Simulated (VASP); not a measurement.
# La3Se4 (I-43d) in VASP: single point with r2SCAN

Aim: the single point of La3Se4 with r2SCAN.

Program: VASP 6.6.1. These are calculated values, not measurements. Logs are shortened: lines on timing, memory, paths and dates and some standing lists are left out, and cuts for length are marked.

### Step 1. The cell of the first run

It takes space group I-43d (No. 220, cubic). Conventional cell: a = 8.922 Å, b = 8.922 Å, c = 8.922 Å, α = 90.00°, β = 90.00°, γ = 90.00°. Within 4.0 Å of La (site symmetry -4) lie 8 Se at 3.02 to 3.16 Å. Within 4.0 Å of Se (site symmetry 3) lie 6 La at 3.02 to 3.16 Å and 5 Se at 3.39 to 3.86 Å.

### Step 2. Single point, r2SCAN

The input, POSCAR:

```
La3Se4
1.0
   -4.4610233700      4.4610233700      4.4610233700
    4.4610233700     -4.4610233700      4.4610233700
    4.4610233700      4.4610233700     -4.4610233700
La Se
6 8
Direct
    0.2500000000      0.6250000000      0.3750000000
    0.3750000000      0.2500000000      0.6250000000
    0.7500000000      0.8750000000      0.1250000000
    0.1250000000      0.7500000000      0.8750000000
    0.6250000000      0.3750000000      0.2500000000
    0.8750000000      0.1250000000      0.7500000000
    0.1524887040      0.1524887040      0.1524887040
    0.8475112960      0.5000000000      0.0000000000
    0.5000000000      0.0000000000      0.3475112960
    0.0000000000      0.8475112960      0.5000000000
    0.3475112960      0.5000000000      0.0000000000
    0.6524887040      0.6524887040      0.6524887040
    0.0000000000      0.3475112960      0.5000000000
    0.5000000000      0.0000000000      0.8475112960
```

The input, INCAR.step1:

```
ALGO = Normal ; EDIFF = 1E-4
ENCUT = 520 ; GGA = PE
ISMEAR = -1 ; LASPH = True
LCHARG = False ; LREAL = False
LWAVE = True ; NBANDS = 70
NELM = 100 ; PREC = Accurate
SIGMA = 0.1
```

The input, INCAR.step2:

```
ALGO = Normal ; EDIFF = 1E-7
ENCUT = 520 ; ISIF = 2
ISMEAR = -1 ; ISTART = 1
LASPH = True ; LCHARG = False
LMIXTAU = True ; LREAL = False
LWAVE = False ; METAGGA = R2SCAN
NBANDS = 70 ; NELM = 100
PREC = Accurate ; SIGMA = 0.1
```

The input, KPOINTS:

```
k-points
0
Gamma
  5 5 5
```

Potentials or basis: VASP PAW PBE potentials, release 64 (La, Se).

Run with:

```bash
$ cat potpaw_PBE.64/La/POTCAR potpaw_PBE.64/Se/POTCAR > POTCAR
$ cp INCAR.step1 INCAR
$ mpirun -np 1 vasp_std > vasp.out
$ cp INCAR.step2 INCAR
$ mpirun -np 1 vasp_std > vasp.out
```

OUTCAR:

```text
EDIFF = 1E-7
   ENCUT = 520
   ISIF = 2
   ISMEAR = -1
   ISTART = 1
   LASPH = True
   LREAL = False
   METAGGA = R2SCAN
   NELM = 100
   PREC = Accurate

 ion  position               nearest neighbor table
   1  0.250  0.625  0.375-   8 3.02  12 3.02  13 3.02   9 3.02  10 3.16   7 3.16  11 3.16  14 3.16

   2  0.375  0.250  0.625-  12 3.02  10 3.02  11 3.02   9 3.02   7 3.16  13 3.16   8 3.16  14 3.16

   3  0.750  0.875  0.125-   7 3.02  10 3.02  11 3.02  14 3.02  12 3.16   8 3.16  13 3.16   9 3.16
[... 7 lines left out ...]
   7  0.152  0.152  0.152-   3 3.02   4 3.02   6 3.02   2 3.16   1 3.16   5 3.16
   8  0.848  0.500  0.000-   1 3.02   4 3.02   6 3.02   3 3.16   5 3.16   2 3.16
   9  0.500  0.000  0.348-   2 3.02   6 3.02   1 3.02   5 3.16   3 3.16   4 3.16
  10  0.000  0.848  0.500-   2 3.02   3 3.02   6 3.02   1 3.16   5 3.16   4 3.16
  11  0.348  0.500  0.000-   2 3.02   3 3.02   5 3.02   4 3.16   6 3.16   1 3.16
  12  0.652  0.652  0.652-   1 3.02   2 3.02   5 3.02   3 3.16   4 3.16   6 3.16
  13  0.000  0.348  0.500-   4 3.02   1 3.02   5 3.02   2 3.16   3 3.16   6 3.16
  14  0.500  0.000  0.848-   3 3.02   5 3.02   4 3.02   6 3.16   1 3.16   2 3.16

  LATTYP: Found a body centered cubic cell.
 ALAT       =     8.9220467400

  Lattice vectors:

 A1 = (  -4.4610233700,   4.4610233700,   4.4610233700)
 A2 = (   4.4610233700,  -4.4610233700,   4.4610233700)
 A3 = (   4.4610233700,   4.4610233700,  -4.4610233700)

Analysis of symmetry for initial positions (statically):
=====================================================================
 Subroutine PRICEL returns:
 Original cell was already a primitive cell.

 Routine SETGRP: Setting up the symmetry group for a
 body centered cubic supercell.

 Subroutine GETGRP returns: Found 24 space group operations
 (whereof  3 operations were pure point group operations)
 out of a pool of 48 trial point group operations.

The static configuration has the point symmetry C_3 .
 The point group associated with its full space group is T_d .

Analysis of symmetry for dynamics (positions and initial velocities):
=====================================================================
 Subroutine PRICEL returns:
 Original cell was already a primitive cell.

 Routine SETGRP: Setting up the symmetry group for a
 body centered cubic supercell.

 Subroutine GETGRP returns: Found 24 space group operations
 (whereof  3 operations were pure point group operations)
 out of a pool of 48 trial point group operations.

The dynamic configuration has the point symmetry C_3 .
 The point group associated with its full space group is T_d .

 Subroutine INISYM returns: Found 24 space group operations
 (whereof  3 operations are pure point group operations),
 and found     1 'primitive' translations

----------------------------------------------------------------------------------------

                                     Primitive cell

  volume of cell :     355.1105

  direct lattice vectors                    reciprocal lattice vectors
    -4.461023370  4.461023370  4.461023370     0.000000000  0.112081906  0.112081906
     4.461023370 -4.461023370  4.461023370     0.112081906  0.000000000  0.112081906
     4.461023370  4.461023370 -4.461023370     0.112081906  0.112081906  0.000000000

  length of vectors
     7.726719131  7.726719131  7.726719131     0.158507751  0.158507751  0.158507751

  position of ions in fractional coordinates (direct lattice)
     0.250000000  0.625000000  0.375000000
     0.375000000  0.250000000  0.625000000
     0.750000000  0.875000000  0.125000000
     0.125000000  0.750000000  0.875000000
     0.625000000  0.375000000  0.250000000
     0.875000000  0.125000000  0.750000000
     0.152488704  0.152488704  0.152488704
     0.847511296  0.500000000  0.000000000
     0.500000000  0.000000000  0.347511296
     0.000000000  0.847511296  0.500000000
     0.347511296  0.500000000  0.000000000
     0.652488704  0.652488704  0.652488704
     0.000000000  0.347511296  0.500000000
     0.500000000  0.000000000  0.847511296

  ion indices of the primitive-cell ions
   primitive index   ion index
                 1           1
                 2           2
                 3           3
                 4           4
                 5           5
                 6           6
                 7           7
                 8           8
                 9           9
                10          10
                11          11
                12          12
                13          13
                14          14

----------------------------------------------------------------------------------------

 KPOINTS: k-points

Automatic generation of k-mesh.
 Grid dimensions read from file:
 generate k-points for:    5    5    5

 Generating k-lattice:

  Cartesian coordinates                     Fractional coordinates (reciprocal lattice)
     0.000000000  0.022416381  0.022416381     0.200000000  0.000000000  0.000000000
     0.022416381  0.000000000  0.022416381     0.000000000  0.200000000  0.000000000
     0.022416381  0.022416381  0.000000000     0.000000000  0.000000000  0.200000000

  Length of vectors
     0.031701550  0.031701550  0.031701550

  Shift w.r.t. Gamma in fractional coordinates (k-lattice)
     0.000000000  0.000000000  0.000000000

 Subroutine IBZKPT returns following result:
 ===========================================

 Found     10 irreducible k-points:

 Following reciprocal coordinates:
            Coordinates               Weight
  0.000000  0.000000  0.000000      1.000000
  0.200000  0.000000  0.000000     12.000000
  0.400000  0.000000  0.000000     12.000000
  0.200000  0.200000  0.000000     24.000000
  0.400000  0.200000  0.000000     24.000000
  0.200000  0.200000  0.200000      8.000000
 -0.200000  0.200000  0.200000      6.000000
 -0.400000  0.400000  0.200000     24.000000
 -0.400000 -0.400000  0.200000      8.000000
 -0.400000  0.400000  0.400000      6.000000
   k-points           NKPTS =     10   k-points in BZ     NKDIM =     10   number of bands    NBANDS=     70
   number of dos      NEDOS =    301   number of ions     NIONS =     14
   total plane-waves  NPLWV = 216000
   dimension x,y,z NGX =    60 NGY =   60 NGZ =   60
   dimension x,y,z NGXF=   120 NGYF=  120 NGZF=  120
   ions per type =               6   8
   NGX,Y,Z   is equivalent  to a cutoff of  12.91, 12.91, 12.91 a.u.
   NGXF,Y,Z  is equivalent  to a cutoff of  25.82, 25.82, 25.82 a.u.
 SYSTEM =  unknown system
   PREC   = accura    normal or accurate (medium, high low for compatibility)
   ISTART =      1    job   : 0-new  1-cont  2-samecut
   ICHARG =      0    charge: 1-file 2-atom 10-const
   ISPIN  =      1    spin polarized calculation?
   LNONCOLLINEAR =      F non collinear calculations
   LSORBIT =      F    spin-orbit coupling
   LASPH  =      T    aspherical Exc in radial PAW
   ENCUT  =  520.0 eV  38.22 Ry    6.18 a.u.  14.37 14.37 14.37*2*pi/ulx,y,z
   NELM   =    100;   NELMIN=  2; NELMDL=  0     # of ELM steps
   EDIFF  = 0.1E-06   stopping-criterion for ELM
   LREAL  =      F    real-space projection
   EDIFFG = 0.1E-05   stopping-criterion for IOM
   NSW    =      0    number of steps for IOM
   IBRION =     -1    ionic relax: 0-MD 1-quasi-New 2-CG
   NFREE  =      0    steps in history (QN), initial steepest desc. (CG)
   ISIF   =      2    stress and relaxation
   ISYM   =      2    0-nonsym 1-usesym 2-fastsym
   POTIM  = 0.5000    time-step for ionic-motion
   TEBEG  =    0.0;   TEEND  =   0.0 temperature during run
   PSTRESS=    0.0 pullay stress
   NELECT =     114.0000    total number of electrons
   NUPDOWN=      -1.0000    fix difference up-down
   EMIN   =  10.00;   EMAX   =-10.00  energy-range for DOS
   EFERMI =   0.00;   METHOD = LEGACY
   ISMEAR =    -1;   SIGMA  =   0.10  broadening in eV -4-tet -1-fermi 0-gaus
   EFERMI_NEDOS =   21; number of points for ismear=-14 and -15
   IALGO  =     38    algorithm
   IMIX   =      4    mixing-type and parameters
     AMIX     =   0.40;   BMIX     =  1.00
     AMIX_MAG =   1.60;   BMIX_MAG =  1.00
  volume/ion in A,a.u.               =      25.37       171.17
  Fermi-wavevector in a.u.,A,eV,Ry     =   1.120956  2.118300 17.096301  1.256543
  Thomas-Fermi vector in A             =   2.257606
   LORBIT       =      0    0 simple, 1 ext, 2 COOP (PROOUT), +10 PAW based schemes
   METAGGA = R2SCAN    functional components
   LHFCALC =     F    Hartree Fock is set to
   AEXX    =    0.0000 exact exchange contribution
   IVDW    =     0    specifies the selected vdW correction
   LEPSILON=     F    determine dielectric tensor
   LRPA    =     F    only Hartree local field effects (RPA)
 non-spin polarized calculation
  energy-cutoff  :      520.00
  volume of cell :      355.11
 maximum number of plane-waves:      9607
 NGX is ok and might be reduce to    60
   NGX = 29   NGY = 29   NGZ = 29

 number of electron     114.0000011 magnetization

 Free energy of the ion-electron system (eV)
  ---------------------------------------------------
  ext. energy  EPLUGINS =         0.00000000
  ---------------------------------------------------
  free energy    TOTEN  =      -325.16252346 eV

  energy without entropy =     -324.86358107  energy(sigma->0) =     -325.01305227

 E-fermi :   8.7302     XC(G=0): -10.6716

 val. band max:        8.6861559195   @ k =   0.4000   0.0000   0.0000
 cond. band min:       8.7459191553   @ k =  -0.2000   0.2000   0.2000
 fundamental gap:      0.0597632359
 Fermi energy:         8.7302233904

 k-point     1 :       0.0000    0.0000    0.0000
  band No.  band energies     occupation
      1     -26.1907      2.00000
      2     -26.1368      2.00000
      3     -26.1368      2.00000
      4     -26.1368      2.00000
      5     -26.1200      2.00000
      6     -26.1200      2.00000
[... 709 lines left out ...]
     68      10.0206      0.00000
     69      10.0206      0.00000
 [bands above 69 left out]

------------------------ aborting loop because EDIFF is reached ----------------------------------------

  FORCE on cell =-STRESS in cart. coord.  units (eV):
  Direction    XX          YY          ZZ          XY          YZ          ZX
  --------------------------------------------------------------------------------------
  -------------------------------------------------------------------------------------
  Total       10.2938452     10.2938452     10.2938452     -0.0000000     -0.0000000     -0.0000000
  in kB       46.4434773     46.4434773     46.4434773     -0.0000000     -0.0000000     -0.0000000
  external PRESSURE =      46.4434773 kB  Pullay stress =       0.0000000 kB

 VOLUME and BASIS-vectors are now :
 -----------------------------------------------------------------------------
  energy-cutoff  :      520.00
  volume of cell :      355.11
      direct lattice vectors                 reciprocal lattice vectors
    -4.461023370  4.461023370  4.461023370     0.000000000  0.112081906  0.112081906
     4.461023370 -4.461023370  4.461023370     0.112081906  0.000000000  0.112081906
     4.461023370  4.461023370 -4.461023370     0.112081906  0.112081906  0.000000000

 POSITION                                       TOTAL-FORCE (eV/Angst)
 -----------------------------------------------------------------------------------
      3.34577      0.00000      2.23051         0.000000     -0.000000     -0.000000
      2.23051      3.34577      0.00000         0.000000     -0.000000     -0.000000
      1.11526      0.00000      6.69154         0.000000     -0.000000     -0.000000
      6.69154      1.11526      0.00000         0.000000     -0.000000     -0.000000
      0.00000      2.23051      3.34577         0.000000     -0.000000     -0.000000
      0.00000      6.69154      1.11526         0.000000     -0.000000     -0.000000
      0.68026      0.68026      0.68026        -0.002845     -0.002845     -0.002845
     -1.55026      1.55026      6.01128        -0.002845      0.002845      0.002845
     -0.68026      3.78077      0.68026         0.002845      0.002845     -0.002845
      6.01128     -1.55026      1.55026         0.002845     -0.002845      0.002845
      0.68026     -0.68026      3.78077        -0.002845      0.002845      0.002845
      2.91077      2.91077      2.91077        -0.002845     -0.002845     -0.002845
      3.78077      0.68026     -0.68026         0.002845     -0.002845      0.002845
      1.55026      6.01128     -1.55026         0.002845      0.002845     -0.002845
 -----------------------------------------------------------------------------------
    total drift:                               -0.000001     -0.000001     -0.000001

  FREE ENERGIE OF THE ION-ELECTRON SYSTEM (eV)
  ---------------------------------------------------
  free  energy   TOTEN  =      -325.1625234607 eV

  energy  without entropy=     -324.8635810743  energy(sigma->0) =     -325.01305227
```

It took 26 min on 1 thread of Intel Xeon 6975P-C (Granite Rapids), shared host; peak memory 0.66 GiB.

Results:

* Free energy: -325.1625 eV
* Pressure: 4.6 GPa
* Largest force: 0.005 eV/Å
* Band gap on the k mesh: zero (band 57 reaches 9.05 eV, above the bottom of band 58 at 8.23 eV)

Forces on the atoms (eV/Å):
```
La   0.000  0.000  0.000
La   0.000  0.000  0.000
La   0.000  0.000  0.000
La   0.000  0.000  0.000
La   0.000  0.000  0.000
La   0.000  0.000  0.000
Se  -0.003 -0.003 -0.003
Se  -0.003  0.003  0.003
Se   0.003  0.003 -0.003
Se   0.003 -0.003  0.003
Se  -0.003  0.003  0.003
Se  -0.003 -0.003 -0.003
Se   0.003 -0.003  0.003
Se   0.003  0.003 -0.003
```

Caveat: the PAW data sets were made with another functional, which shifts forces and pressure a little; spin-orbit coupling is left out, which moves the levels of the heavy elements.
